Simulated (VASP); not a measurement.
# CdBr2 (R-3m) in VASP: dielectric tensor with PBEsol

Aim: the dielectric tensor of CdBr2 with PBEsol.

Everything below comes from runs of VASP 6.6.1. Logs are shortened: lines on timing, memory, paths and dates and some standing lists are left out, and cuts for length are marked.

### 1 The crystal as given

It takes space group R-3m (No. 166, trigonal). Conventional cell: a = 3.950 Å, b = 3.950 Å, c = 18.670 Å, α = 90.00°, β = 90.00°, γ = 120.00°. Cd (site symmetry -3m) is surrounded by 6 Br at 2.76 Å. Br (site symmetry 3m) is surrounded by 3 Cd at 2.76 Å.

### 2 Dielectric tensor, PBEsol

File INCAR:

```
  PREC = Accurate
  ENCUT = 520
  EDIFF = 1E-8
  ISMEAR = 0
  SIGMA = 0.01
  LREAL = F
  LASPH = T
  NELM = 80
  ALGO = Normal
  ISIF = 2
  LWAVE = F
  LCHARG = F
  GGA = PS
  LEPSILON = T
```

File KPOINTS:

```
Automatic mesh
0
Gamma
  3 3 3
```

File POSCAR:

```
CdBr2
1.0
    1.9750000000      1.1402670000      6.2233330000
   -1.9750000000      1.1402670000      6.2233330000
    0.0000000000     -2.2805340000      6.2233330000
Cd Br
1 2
Direct
    0.0000000000      0.0000000000      0.0000000000
    0.2500000000      0.2500000000      0.2500000000
    0.7500000000      0.7500000000      0.7500000000
```

Potentials or basis: VASP PAW PBE potentials, release 64 (Cd, Br).

On the command line:

```console
$ cat potpaw_PBE.64/Cd/POTCAR potpaw_PBE.64/Br/POTCAR > POTCAR
$ mpirun -np 1 vasp_std > vasp.out
```

OUTCAR:

```text
PREC = Accurate
   ENCUT = 520
   EDIFF = 1E-8
   ISMEAR = 0
   LREAL = F
   LASPH = T
   NELM = 80
   ISIF = 2
   GGA = PS
   LEPSILON = T

 ion  position               nearest neighbor table
   1  0.000  0.000  0.000-   3 2.76   3 2.76   2 2.76   2 2.76   3 2.76   2 2.76
   2  0.250  0.250  0.250-   1 2.76   1 2.76   1 2.76
   3  0.750  0.750  0.750-   1 2.76   1 2.76   1 2.76

  LATTYP: Found a trigonal (rhomboedric) cell.
 ALAT       =     6.6280244010
 COS(alpha) =     0.8224191560

  Lattice vectors:

 A1 = (   1.9750000000,   1.1402670000,   6.2233330000)
 A2 = (  -1.9750000000,   1.1402670000,   6.2233330000)
 A3 = (   0.0000000000,  -2.2805340000,   6.2233330000)

Analysis of symmetry for initial positions (statically):
=====================================================================
 Subroutine PRICEL returns:
 Original cell was already a primitive cell.

 Routine SETGRP: Setting up the symmetry group for a
 trigonal (rhombohedral) supercell.

 Subroutine GETGRP returns: Found 12 space group operations
 (whereof 12 operations were pure point group operations)
 out of a pool of 12 trial point group operations.

The static configuration has the point symmetry D_3d.

Analysis of symmetry for dynamics (positions and initial velocities):
=====================================================================
 Subroutine PRICEL returns:
 Original cell was already a primitive cell.

 Routine SETGRP: Setting up the symmetry group for a
 trigonal (rhombohedral) supercell.

 Subroutine GETGRP returns: Found 12 space group operations
 (whereof 12 operations were pure point group operations)
 out of a pool of 12 trial point group operations.

The dynamic configuration has the point symmetry D_3d.

 Subroutine INISYM returns: Found 12 space group operations
 (whereof 12 operations are pure point group operations),
 and found     1 'primitive' translations

----------------------------------------------------------------------------------------

                                     Primitive cell

  volume of cell :      84.0907

  direct lattice vectors                    reciprocal lattice vectors
     1.975000000  1.140267000  6.223333000     0.253164557  0.146164597  0.053561867
    -1.975000000  1.140267000  6.223333000    -0.253164557  0.146164597  0.053561867
[... 259 lines left out ...]
      0.00000      0.00000     14.00250        -0.000000      0.000000      0.033761
 -----------------------------------------------------------------------------------
    total drift:                               -0.000000     -0.000000     -0.000000

  FREE ENERGIE OF THE ION-ELECTRON SYSTEM (eV)
  ---------------------------------------------------
  free  energy   TOTEN  =        -7.3485797101 eV

  energy  without entropy=       -7.3485797101  energy(sigma->0) =       -7.34857971

 HEAD OF MICROSCOPIC STATIC DIELECTRIC TENSOR (INDEPENDENT PARTICLE, excluding Hartree and local field effects)
 ------------------------------------------------------
           5.738955     0.000000     0.000000
           0.000000     5.738957     0.000000
           0.000000    -0.000000     4.931859
 ------------------------------------------------------

 Free energy of the ion-electron system (eV)
  ---------------------------------------------------
  ---------------------------------------------------
  free energy    TOTEN  =        -1.10567553 eV

  energy without entropy =       -1.10567553

------------------------ aborting loop because EDIFF is reached ----------------------------------------

--------------------------------------- Ionic step        2  -------------------------------------------

------------------------ aborting loop because EDIFF is reached ----------------------------------------

--------------------------------------- Ionic step        3  -------------------------------------------

 Free energy of the ion-electron system (eV)
  ---------------------------------------------------
  ---------------------------------------------------
  free energy    TOTEN  =        -0.76981824 eV

  energy without entropy =       -0.76981824

------------------------ aborting loop because EDIFF is reached ----------------------------------------

 PIEZOELECTRIC TENSOR FIELD DIRECTION 3  (e Angst)
 -----------------------------------------------------------------------------
     0.00115 -0.00000 -0.00000           ( -0.00001  0.00000 -0.00000)
    -0.00000  0.00115 -0.00000           (  0.00000 -0.00001 -0.00000)
     0.00000  0.00000  0.00318           ( -0.00000 -0.00000  0.00000)

 PIEZOELECTRIC TENSOR FIELD DIRECTION 3  (C/m^2)
 -----------------------------------------------------------------------------
     0.00022 -0.00000 -0.00000
    -0.00000  0.00022 -0.00000
     0.00000  0.00000  0.00061

 MACROSCOPIC STATIC DIELECTRIC TENSOR (including local field effects in DFT)
 ------------------------------------------------------
           5.381931     0.000000     0.000000
           0.000000     5.381933     0.000000
           0.000000    -0.000000     4.013585
 ------------------------------------------------------

 PIEZOELECTRIC TENSOR (including local field effects)  for field in x, y, z        (e  Angst)
          XX          YY          ZZ          XY          YZ          ZX
  --------------------------------------------------------------------------------
  x     0.00000     0.00000     0.00000     0.00000     0.00000     0.00000
  y     0.00000     0.00000     0.00000     0.00000     0.00000     0.00000
  z     0.00000     0.00000     0.00000     0.00000     0.00000     0.00000

 PIEZOELECTRIC TENSOR (including local field effects)  for field in x, y, z        (C/m^2)
          XX          YY          ZZ          XY          YZ          ZX
  --------------------------------------------------------------------------------
  x     0.00000     0.00000     0.00000     0.00000     0.00000     0.00000
  y     0.00000     0.00000     0.00000     0.00000     0.00000     0.00000
  z     0.00000     0.00000     0.00000     0.00000     0.00000     0.00000

 BORN EFFECTIVE CHARGES (including local field effects) (in |e|, cummulative output)
 ---------------------------------------------------------------------------------
 ion    1
    1     3.12140     0.00000     0.00000
    2     0.00000     3.12140     0.00000
    3     0.00000    -0.00000     1.61006
 ion    2
    1    -1.56070     0.00000     0.00000
    2     0.00000    -1.56070    -0.00000
    3     0.00000     0.00000    -0.80503
 ion    3
    1    -1.56070     0.00000     0.00000
    2     0.00000    -1.56070    -0.00000
    3    -0.00000     0.00000    -0.80503
```

OSZICAR:

```text
[... 13 lines left out ...]
RMM:   7    -0.769667635546E+00   -0.29821E-02   -0.25928E-04   342   0.782E-02    0.195E-02
RMM:   8    -0.769631289950E+00    0.36346E-04   -0.92436E-05   331   0.154E-02    0.594E-03
RMM:   9    -0.769853902087E+00   -0.22261E-03    0.48496E-06   339   0.114E-02    0.155E-03
RMM:  10    -0.769825362192E+00    0.28540E-04    0.24888E-06   350   0.387E-03    0.716E-04
RMM:  11    -0.769822115523E+00    0.32467E-05    0.75005E-06   352   0.127E-03    0.202E-04
RMM:  12    -0.769817891799E+00    0.42237E-05    0.37981E-06   335   0.118E-03    0.724E-05
RMM:  13    -0.769818997936E+00   -0.11061E-05    0.41972E-06   291   0.853E-04    0.271E-05
RMM:  14    -0.769818374784E+00    0.62315E-06    0.53406E-06   201   0.803E-04    0.106E-05
RMM:  15    -0.769818237336E+00    0.13745E-06    0.54721E-06   194   0.800E-04    0.503E-06
```

stdout:

```text
POSCAR found type information on POSCAR CdBr
 POSCAR found :  2 types and       3 ions
 scaLAPACK will be used
 -----------------------------------------------------------------------------
|                                                                             |
[... 28 lines left out ...]
 dielectric tensor                  component  3 :    -0.141    -0.065     4.932
 Linear response to external field, progress :
  Direction:   1
 dielectric tensor                  component  1 :     5.382    -0.180    -0.084
 Linear response to external field, progress :
  Direction:   2
 dielectric tensor                  component  2 :    -0.180     5.382     0.000
 Linear response to external field, progress :
  Direction:   3
 dielectric tensor                  component  3 :    -0.133    -0.058     4.014
 Born effective charges drift removed
```

It took 4.2 min on 1 thread of AMD EPYC 9R45 (Zen 5), shared host; peak memory 0.37 GiB.

What came out:

- Band gap on the k mesh: 2.78 eV, indirect (least direct gap 2.90 eV)
- Electronic dielectric tensor (diagonal): 5.38, 5.38, 4.01
- Born charges (mean of the diagonal): Cd +2.62; Br -1.31 e

Levels at points of the mesh, in eV from the valence-band top:
```
           k point  band 10  band 11  band 12  band 13  band 14  band 15  band 16  band 17
(0.00, 0.00, 0.00)    -0.43    -0.15    -0.12    -0.12     2.78     5.20     7.93     7.93
```

Electronic dielectric tensor:
```
5.38 0.00 0.00
0.00 5.38 0.00
0.00 0.00 4.01
```

Born effective charge tensors (e):
atom 1, Cd
```
3.12 0.00 0.00
0.00 3.12 0.00
0.00 0.00 1.61
```
atom 2, Br
```
-1.56  0.00  0.00
 0.00 -1.56  0.00
 0.00  0.00 -0.81
```
atom 3, Br
```
-1.56  0.00  0.00
 0.00 -1.56  0.00
 0.00  0.00 -0.81
```

Caveat: the k mesh is coarse (spacing up to 0.62 Å⁻¹), so the values aren't converged; an odd mesh through Γ misses points on the zone boundary, where band edges often lie.
